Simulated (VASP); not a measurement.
# SrPt5 (P6/mmm) in VASP: a series of runs

SrPt5 is run at these levels: r2SCAN, r2SCAN+U; tasks: single point.

Program: VASP 6.6.1. These are calculated values, not measurements. Logs are shortened: lines on timing, memory, paths and dates and some standing lists are left out, and cuts for length are marked.

## (1) The cell of the first run

The structure is hexagonal, space group P6/mmm (No. 191). The conventional cell has a = 5.466 Å, b = 5.466 Å, c = 4.344 Å, α = 90.00°, β = 90.00°, γ = 120.00°. Pt (site symmetry mmm) has 8 Pt at 2.68 to 2.73 Å and 4 Sr at 3.49 Å within 3.5 Å. Pt (site symmetry -6m2) has 9 Pt at 2.68 to 3.16 Å and 3 Sr at 3.16 Å within 3.5 Å. Sr (site symmetry 6/mmm) has 18 Pt at 3.16 to 3.49 Å and 2 Sr at 4.34 Å within 4.4 Å.

## (2) Single point, r2SCAN

POSCAR

```
SrPt5
1.0
    5.4657395943      0.0000000000      0.0000000000
   -2.7328697972      4.7334693392      0.0000000000
    0.0000000000      0.0000000000      4.3436653006
Pt Sr
5 1
Direct
    0.5000000000      0.0000000000      0.5000000000
    0.5000000000      0.5000000000      0.5000000000
    0.0000000000      0.5000000000      0.5000000000
    0.3333333333      0.6666666667      0.0000000000
    0.6666666667      0.3333333333      0.0000000000
    0.0000000000      0.0000000000      0.0000000000
```

INCAR.step1

```
PREC = Accurate
ENCUT = 520
ISMEAR = -1
SIGMA = 0.1
LREAL = F
LASPH = T
NELM = 100
NBANDS = 39
GGA = PE
ALGO = Normal
EDIFF = 1E-4
LWAVE = T
LCHARG = F
```

INCAR.step2

```
PREC = Accurate
ENCUT = 520
EDIFF = 1E-7
ISMEAR = -1
SIGMA = 0.1
LREAL = F
LASPH = T
NELM = 100
ALGO = Normal
ISIF = 2
LWAVE = F
LCHARG = T
METAGGA = R2SCAN
LMIXTAU = T
LELF = T
LVHAR = T
NBANDS = 39
ISTART = 1
```

KPOINTS

```
Automatic mesh
0
Gamma
  4 4 4
```

Potentials or basis: VASP PAW PBE potentials, release 64 (Pt, Sr_sv).

The run is started by

```sh
$ cat potpaw_PBE.64/Pt/POTCAR potpaw_PBE.64/Sr_sv/POTCAR > POTCAR
$ cp INCAR.step1 INCAR
$ mpirun -np 1 vasp_std > vasp.out
$ cp INCAR.step2 INCAR
$ mpirun -np 1 vasp_std > vasp.out
```

OUTCAR:

```text
PREC = Accurate
   ENCUT = 520
   EDIFF = 1E-7
   ISMEAR = -1
   LREAL = F
   LASPH = T
   NELM = 100
   ISIF = 2
   METAGGA = R2SCAN
   ISTART = 1

 ion  position               nearest neighbor table
   1  0.500  0.000  0.500-   4 2.68   5 2.68   4 2.68   5 2.68   3 2.73   3 2.73   2 2.73   2 2.73
                             6 3.49   6 3.49   6 3.49   6 3.49
   2  0.500  0.500  0.500-   4 2.68   5 2.68   4 2.68   5 2.68   3 2.73   3 2.73   1 2.73   1 2.73
                             6 3.49   6 3.49   6 3.49   6 3.49
   3  0.000  0.500  0.500-   4 2.68   5 2.68   4 2.68   5 2.68   2 2.73   2 2.73   1 2.73   1 2.73
                             6 3.49   6 3.49   6 3.49   6 3.49
   4  0.333  0.667  0.000-   3 2.68   3 2.68   1 2.68   1 2.68   2 2.68   2 2.68   5 3.16   6 3.16
                             5 3.16   6 3.16   6 3.16   5 3.16
   5  0.667  0.333  0.000-   3 2.68   3 2.68   1 2.68   1 2.68   2 2.68   2 2.68   4 3.16   6 3.16
                             4 3.16   6 3.16   6 3.16   4 3.16
   6  0.000  0.000  0.000-   4 3.16   5 3.16   5 3.16   4 3.16   5 3.16   4 3.16   1 3.49   1 3.49
                             1 3.49   1 3.49   2 3.49   2 3.49   2 3.49   2 3.49   3 3.49   3 3.49

  LATTYP: Found a hexagonal cell.
 ALAT       =     5.4657395943
 C/A-ratio  =     0.7947076925

  Lattice vectors:

 A1 = (   5.4657395943,   0.0000000000,   0.0000000000)
 A2 = (  -2.7328697972,   4.7334693392,   0.0000000000)
 A3 = (   0.0000000000,   0.0000000000,   4.3436653006)

Analysis of symmetry for initial positions (statically):
=====================================================================
 Subroutine PRICEL returns:
 Original cell was already a primitive cell.

 Routine SETGRP: Setting up the symmetry group for a
 hexagonal supercell.

 Subroutine GETGRP returns: Found 24 space group operations
 (whereof 24 operations were pure point group operations)
 out of a pool of 24 trial point group operations.

The static configuration has the point symmetry D_6h.

Analysis of symmetry for dynamics (positions and initial velocities):
=====================================================================
 Subroutine PRICEL returns:
 Original cell was already a primitive cell.

 Routine SETGRP: Setting up the symmetry group for a
 hexagonal supercell.

 Subroutine GETGRP returns: Found 24 space group operations
 (whereof 24 operations were pure point group operations)
 out of a pool of 24 trial point group operations.

The dynamic configuration has the point symmetry D_6h.

 Subroutine INISYM returns: Found 24 space group operations
 (whereof 24 operations are pure point group operations),
 and found     1 'primitive' translations

----------------------------------------------------------------------------------------

                                     Primitive cell

  volume of cell :     112.3789

  direct lattice vectors                    reciprocal lattice vectors
     5.465739594  0.000000000  0.000000000     0.182957856  0.105630768  0.000000000
    -2.732869797  4.733469339  0.000000000     0.000000000  0.211261535  0.000000000
     0.000000000  0.000000000  4.343665301     0.000000000  0.000000000  0.230220316

  length of vectors
     5.465739594  5.465739594  4.343665301     0.211261535  0.211261535  0.230220316

  position of ions in fractional coordinates (direct lattice)
     0.500000000  0.000000000  0.500000000
     0.500000000  0.500000000  0.500000000
     0.000000000  0.500000000  0.500000000
     0.333333333  0.666666667  0.000000000
     0.666666667  0.333333333  0.000000000
     0.000000000  0.000000000  0.000000000

  ion indices of the primitive-cell ions
   primitive index   ion index
                 1           1
                 2           2
                 3           3
                 4           4
                 5           5
                 6           6

----------------------------------------------------------------------------------------

 KPOINTS: Automatic mesh

Automatic generation of k-mesh.
 Grid dimensions read from file:
 generate k-points for:    4    4    4

 Generating k-lattice:

  Cartesian coordinates                     Fractional coordinates (reciprocal lattice)
     0.045739464  0.026407692  0.000000000     0.250000000  0.000000000  0.000000000
     0.000000000  0.052815384  0.000000000     0.000000000  0.250000000  0.000000000
     0.000000000  0.000000000  0.057555079     0.000000000  0.000000000  0.250000000

  Length of vectors
     0.052815384  0.052815384  0.057555079

  Shift w.r.t. Gamma in fractional coordinates (k-lattice)
     0.000000000  0.000000000  0.000000000

 Subroutine IBZKPT returns following result:
 ===========================================

 Found     12 irreducible k-points:

 Following reciprocal coordinates:
            Coordinates               Weight
  0.000000  0.000000  0.000000      1.000000
  0.250000  0.000000  0.000000      6.000000
  0.500000  0.000000  0.000000      3.000000
  0.250000  0.250000  0.000000      6.000000
  0.000000  0.000000  0.250000      2.000000
  0.250000  0.000000  0.250000     12.000000
  0.500000  0.000000  0.250000      6.000000
  0.250000  0.250000  0.250000     12.000000
  0.000000  0.000000  0.500000      1.000000
  0.250000  0.000000  0.500000      6.000000
  0.500000  0.000000  0.500000      3.000000
  0.250000  0.250000  0.500000      6.000000
   k-points           NKPTS =     12   k-points in BZ     NKDIM =     12   number of bands    NBANDS=     39
   number of dos      NEDOS =    301   number of ions     NIONS =      6
   total plane-waves  NPLWV =  56448
   dimension x,y,z NGX =    42 NGY =   42 NGZ =   32
   dimension x,y,z NGXF=    84 NGYF=   84 NGZF=   64
   ions per type =               5   1
   NGX,Y,Z   is equivalent  to a cutoff of  12.77, 12.77, 12.25 a.u.
   NGXF,Y,Z  is equivalent  to a cutoff of  25.55, 25.55, 24.49 a.u.
 SYSTEM =  unknown system
   PREC   = accura    normal or accurate (medium, high low for compatibility)
   ISTART =      1    job   : 0-new  1-cont  2-samecut
   ICHARG =      0    charge: 1-file 2-atom 10-const
   ISPIN  =      1    spin polarized calculation?
   LNONCOLLINEAR =      F non collinear calculations
   LSORBIT =      F    spin-orbit coupling
   LASPH  =      T    aspherical Exc in radial PAW
   ENCUT  =  520.0 eV  38.22 Ry    6.18 a.u.  10.16 10.16  8.08*2*pi/ulx,y,z
   NELM   =    100;   NELMIN=  2; NELMDL=  0     # of ELM steps
   EDIFF  = 0.1E-06   stopping-criterion for ELM
   LREAL  =      F    real-space projection
   EDIFFG = 0.1E-05   stopping-criterion for IOM
   NSW    =      0    number of steps for IOM
   IBRION =     -1    ionic relax: 0-MD 1-quasi-New 2-CG
   NFREE  =      0    steps in history (QN), initial steepest desc. (CG)
   ISIF   =      2    stress and relaxation
   ISYM   =      2    0-nonsym 1-usesym 2-fastsym
   POTIM  = 0.5000    time-step for ionic-motion
   TEBEG  =    0.0;   TEEND  =   0.0 temperature during run
   PSTRESS=    0.0 pullay stress
   NELECT =      60.0000    total number of electrons
   NUPDOWN=      -1.0000    fix difference up-down
   EMIN   =  10.00;   EMAX   =-10.00  energy-range for DOS
   EFERMI =   0.00;   METHOD = LEGACY
   ISMEAR =    -1;   SIGMA  =   0.10  broadening in eV -4-tet -1-fermi 0-gaus
   EFERMI_NEDOS =   21; number of points for ismear=-14 and -15
   IALGO  =     38    algorithm
   IMIX   =      4    mixing-type and parameters
     AMIX     =   0.40;   BMIX     =  1.00
     AMIX_MAG =   1.60;   BMIX_MAG =  1.00
  volume/ion in A,a.u.               =      18.73       126.40
  Fermi-wavevector in a.u.,A,eV,Ry     =   1.328099  2.509742 23.998578  1.763846
  Thomas-Fermi vector in A             =   2.457361
   LORBIT       =      0    0 simple, 1 ext, 2 COOP (PROOUT), +10 PAW based schemes
   METAGGA = R2SCAN    functional components
   LHFCALC =     F    Hartree Fock is set to
   AEXX    =    0.0000 exact exchange contribution
   IVDW    =     0    specifies the selected vdW correction
   LEPSILON=     F    determine dielectric tensor
   LRPA    =     F    only Hartree local field effects (RPA)
 non-spin polarized calculation
  energy-cutoff  :      520.00
  volume of cell :      112.38
 maximum number of plane-waves:      3046
 NGX is ok and might be reduce to    42
   NGX = 21   NGY = 21   NGZ = 17

 number of electron      59.9999996 magnetization

 Free energy of the ion-electron system (eV)
  ---------------------------------------------------
  ext. energy  EPLUGINS =         0.00000000
  ---------------------------------------------------
  free energy    TOTEN  =      -276.23315707 eV

  energy without entropy =     -276.09530338  energy(sigma->0) =     -276.16423022

 E-fermi :   7.6183     XC(G=0): -12.8000

 val. band max:        7.5942565925   @ k =   0.5000   0.0000   0.2500
 cond. band min:       7.6455151769   @ k =   0.2500   0.2500   0.2500
 fundamental gap:      0.0512585844
 Fermi energy:         7.6182998756

 k-point     1 :       0.0000    0.0000    0.0000
  band No.  band energies     occupation
      1     -28.0444      2.00000
      2      -9.5200      2.00000
      3      -9.5200      2.00000
      4      -9.5039      2.00000
      5      -1.6482      2.00000
      6       1.0592      2.00000
[... 31 lines left out ...]
     38      14.3798      0.00000
     39      14.3798      0.00000

 k-point     2 :       0.2500    0.0000    0.0000
  band No.  band energies     occupation
      1     -28.0437      2.00000
      2      -9.5417      2.00000
      3      -9.5196      2.00000
      4      -9.5068      2.00000
      5      -1.1373      2.00000
      6       1.4528      2.00000
[... 409 lines left out ...]
     38      13.9127      0.00000
     39      15.0086      0.00000

 k-point    12 :       0.2500    0.2500    0.5000
  band No.  band energies     occupation
      1     -28.0393      2.00000
      2      -9.6071      2.00000
      3      -9.5277      2.00000
      4      -9.5151      2.00000
      5       1.1512      2.00000
      6       1.2273      2.00000
[... 31 lines left out ...]
     38      14.2120      0.00000
     39      14.6498      0.00000

------------------------ aborting loop because EDIFF is reached ----------------------------------------

  FORCE on cell =-STRESS in cart. coord.  units (eV):
  Direction    XX          YY          ZZ          XY          YZ          ZX
  --------------------------------------------------------------------------------------
  -------------------------------------------------------------------------------------
  Total        0.3143286      0.3143286      0.2983296     -0.0000000     -0.0000000      0.0000000
  in kB        4.4813578      4.4813578      4.2532615     -0.0000000     -0.0000000      0.0000000
  external PRESSURE =       4.4053257 kB  Pullay stress =       0.0000000 kB

 VOLUME and BASIS-vectors are now :
 -----------------------------------------------------------------------------
  energy-cutoff  :      520.00
  volume of cell :      112.38
      direct lattice vectors                 reciprocal lattice vectors
     5.465739594  0.000000000  0.000000000     0.182957856  0.105630768  0.000000000
    -2.732869797  4.733469339  0.000000000     0.000000000  0.211261535  0.000000000
     0.000000000  0.000000000  4.343665301     0.000000000  0.000000000  0.230220316

 POSITION                                       TOTAL-FORCE (eV/Angst)
 -----------------------------------------------------------------------------------
      2.73287      0.00000      2.17183        -0.000000      0.000000      0.000000
      1.36643      2.36673      2.17183        -0.000000      0.000000      0.000000
     -1.36643      2.36673      2.17183        -0.000000      0.000000      0.000000
     -0.00000      3.15565      0.00000         0.000000      0.000000      0.000000
      2.73287      1.57782      0.00000         0.000000     -0.000000     -0.000000
      0.00000      0.00000      0.00000        -0.000000      0.000000      0.000000
 -----------------------------------------------------------------------------------
    total drift:                               -0.000000     -0.000000      0.000000

  FREE ENERGIE OF THE ION-ELECTRON SYSTEM (eV)
  ---------------------------------------------------
  free  energy   TOTEN  =      -276.2331570656 eV

  energy  without entropy=     -276.0953033763  energy(sigma->0) =     -276.16423022
```

Wall time 6.4 min (1 thread of Oxide Virtual Turin-like, shared host); peak memory 0.22 GiB.

Results:

```
Free energy            : -276.2332 eV
Pressure               : 0.4 GPa
Band gap on the k mesh : zero (bands 30 and 31 overlap by 0.88 eV)
```

Caveat: the k points lie up to 0.36 Å⁻¹ apart, too coarse for converged energies and pressures of a metal; the PAW data sets were made with another functional, which shifts forces and pressure a little; spin-orbit coupling is left out, which moves the levels of the heavy elements.

## (3) Single point, r2SCAN

Edit POSCAR of step 2 so:

```diff
@@ -2,5 +2,5 @@
 1.0
-    5.4657395943      0.0000000000      0.0000000000
-   -2.7328697972      4.7334693392      0.0000000000
-    0.0000000000      0.0000000000      4.3436653006
+    5.4657394328      0.0000000000      0.0000000000
+   -2.7328697164      4.7334691993      0.0000000000
+    0.0000000000      0.0000000000      4.3436658812
 Pt Sr
```

INCAR.step1

```
SYSTEM = SrPt5
PREC     = Accurate       ! precision mode
ENCUT    = 520            ! plane-wave cutoff, eV
ISMEAR   = -1             ! smearing method
SIGMA    = 0.1            ! smearing width, eV
LREAL    = .FALSE.        ! projectors in reciprocal space
LASPH    = .TRUE.         ! aspherical terms in the spheres
NELM     = 60             ! most SCF steps
NBANDS   = 39             ! bands
GGA      = PE             ! functional
ALGO     = Normal         ! electronic algorithm
EDIFF    = 1E-4           ! SCF threshold, eV
LWAVE    = .TRUE.         ! write WAVECAR
LCHARG   = .FALSE.        ! write CHGCAR
```

INCAR.step2

```
SYSTEM = SrPt5
PREC     = Accurate       ! precision mode
ENCUT    = 520            ! plane-wave cutoff, eV
EDIFF    = 1E-7           ! SCF threshold, eV
ISMEAR   = -1             ! smearing method
SIGMA    = 0.1            ! smearing width, eV
LREAL    = .FALSE.        ! projectors in reciprocal space
LASPH    = .TRUE.         ! aspherical terms in the spheres
NELM     = 60             ! most SCF steps
ALGO     = Normal         ! electronic algorithm
ISIF     = 2              ! what is computed and relaxed
LWAVE    = .FALSE.        ! write WAVECAR
LCHARG   = .TRUE.         ! write CHGCAR
METAGGA  = R2SCAN         ! meta-GGA
LMIXTAU  = .TRUE.       
LELF     = .TRUE.         ! ELF
LVHAR    = .TRUE.       
NBANDS   = 39             ! bands
ISTART   = 1
```

KPOINTS

```
Automatic mesh
0
G
  4 4 4
  0 0 0
```

Potentials or basis: VASP PAW PBE potentials, release 64 (Pt, Sr_sv).

The run is started by

```sh
$ cat potpaw_PBE.64/Pt/POTCAR potpaw_PBE.64/Sr_sv/POTCAR > POTCAR
$ cp INCAR.step1 INCAR
$ mpirun -np 1 vasp_std > vasp.out
$ cp INCAR.step2 INCAR
$ mpirun -np 1 vasp_std > vasp.out
```

Wall time 4.9 min (1 thread of Oxide Virtual Turin-like, shared host); peak memory 0.23 GiB.

Results (log left out):

```yaml
Free_energy: -276.2332 eV
Pressure: 0.4 GPa
Band_gap_on_the_k_mesh: zero (bands 30 and 31 overlap by 0.88 eV)
```

Levels at points of the mesh, in eV from the Fermi level:
```tsv
k point	band 26	band 27	band 28	band 29	band 30	band 31	band 32	band 33	band 34	band 35
(0.00, 0.00, 0.00)	-0.86	-0.86	0.76	0.81	0.91	0.91	1.83	3.13	3.13	3.17
(0.50, 0.00, 0.00)	-1.49	-1.40	-1.23	-1.18	-0.96	0.90	1.12	2.55	4.06	4.64
(0.00, 0.00, 0.50)	-0.55	-0.46	-0.46	0.76	0.76	0.76	0.90	1.53	1.53	2.46
(0.50, 0.00, 0.50)	-1.36	-1.22	-0.62	-0.59	-0.26	0.06	0.73	1.25	3.24	3.45
```

Caveat: the k points lie up to 0.36 Å⁻¹ apart, too coarse for converged energies and pressures of a metal; the PAW data sets were made with another functional, which shifts forces and pressure a little; spin-orbit coupling is left out, which moves the levels of the heavy elements.

## (4) Single point, r2SCAN+U

This run uses another cell than the first one, of 18.88 Å³/atom.

Edit POSCAR of step 3 so:

```diff
@@ -2,5 +2,5 @@
 1.0
-    5.4657394328      0.0000000000      0.0000000000
-   -2.7328697164      4.7334691993      0.0000000000
-    0.0000000000      0.0000000000      4.3436658812
+    5.4745652707      0.0000000000      0.0000000000
+   -2.7372826353      4.7411125991      0.0000000000
+    0.0000000000      0.0000000000      4.3646009688
 Pt Sr
```

INCAR.step1

```
SYSTEM = SrPt5
PREC = Accurate
ENCUT = 520
ISMEAR = -1
SIGMA = 0.1
LREAL = .FALSE.
LASPH = .TRUE.
NELM = 150
LMAXMIX = 4
LDAU = .TRUE.
LDAUTYPE = 2
LDAUL = 2 -1
LDAUU = 4 0
LDAUJ = 0 0
NBANDS = 39
GGA = PE
ALGO = Normal
EDIFF = 1E-4
LWAVE = .TRUE.
LCHARG = .FALSE.
```

INCAR.step2

```
SYSTEM = SrPt5
PREC = Accurate
ENCUT = 520
EDIFF = 1E-6
ISMEAR = -1
SIGMA = 0.1
LREAL = .FALSE.
LASPH = .TRUE.
NELM = 150
ALGO = Normal
ISIF = 2
LWAVE = .FALSE.
LCHARG = .TRUE.
LMAXMIX = 4
LDAU = .TRUE.
LDAUTYPE = 2
LDAUL = 2 -1
LDAUU = 4 0
LDAUJ = 0 0
LDAUPRINT = 1
METAGGA = R2SCAN
LMIXTAU = .TRUE.
LELF = .TRUE.
LVHAR = .TRUE.
NBANDS = 39
ISTART = 1
```

KPOINTS

```
regular mesh
0
G
  4 4 4
  0 0 0
```

The run is started by

```sh
$ cat potpaw_PBE.64/Pt/POTCAR potpaw_PBE.64/Sr_sv/POTCAR > POTCAR
$ cp INCAR.step1 INCAR
$ mpirun -np 1 vasp_std > vasp.out
$ cp INCAR.step2 INCAR
$ mpirun -np 1 vasp_std > vasp.out
```

It took 5.8 min on 1 thread of Oxide Virtual Turin-like, shared host; peak memory 0.22 GiB.

The run converged. Its results:

- Free energy: -262.2544 eV
- Pressure: -6.9 GPa
- Band gap on the k mesh: zero (bands 30 and 31 overlap by 0.90 eV)

Stress tensor (GPa, compression positive):
```
-5.88  0.00  0.00
 0.00 -5.88  0.00
 0.00  0.00 -9.07
```

Levels at points of the mesh, in eV from the Fermi level:
| k point | band 28 | band 29 | band 30 | band 31 | band 32 | band 33 |
| --- | --- | --- | --- | --- | --- | --- |
| (0.00, 0.00, 0.00) | 0.67 | 0.90 | 0.90 | 1.24 | 2.69 | 3.33 |
| (0.50, 0.00, 0.00) | -1.53 | -1.51 | -1.37 | 0.90 | 1.50 | 2.78 |
| (0.00, 0.00, 0.50) | -0.79 | 0.60 | 0.60 | 0.67 | 1.98 | 2.10 |
| (0.50, 0.00, 0.50) | -1.00 | -0.59 | 0.08 | 0.29 | 0.58 | 1.38 |

Eigenvalues of the final occupation matrices:
```csv
site,spin,trace,eigenvalues
site 1 d,1,4.21,0.76 0.81 0.85 0.89 0.91
site 1 d,2,4.21,0.76 0.81 0.85 0.89 0.91
site 2 d,1,4.21,0.76 0.81 0.85 0.89 0.91
site 2 d,2,4.21,0.76 0.81 0.85 0.89 0.91
site 3 d,1,4.21,0.76 0.81 0.85 0.89 0.91
site 3 d,2,4.21,0.76 0.81 0.85 0.89 0.91
site 4 d,1,4.26,0.78 0.78 0.89 0.90 0.90
site 4 d,2,4.26,0.78 0.78 0.89 0.90 0.90
site 5 d,1,4.26,0.78 0.78 0.89 0.90 0.90
site 5 d,2,4.26,0.78 0.78 0.89 0.90 0.90
```

Caveat: the cell is stretched beyond the rest volume of this level; the stress differs between the axes, so the cell is off its rest shape; the PAW data sets were made with another functional, which shifts forces and pressure a little; spin-orbit coupling is left out, which moves the levels of the heavy elements; U without spin polarisation on a metal has little footing; the U is typed as a test and isn't derived for this compound.
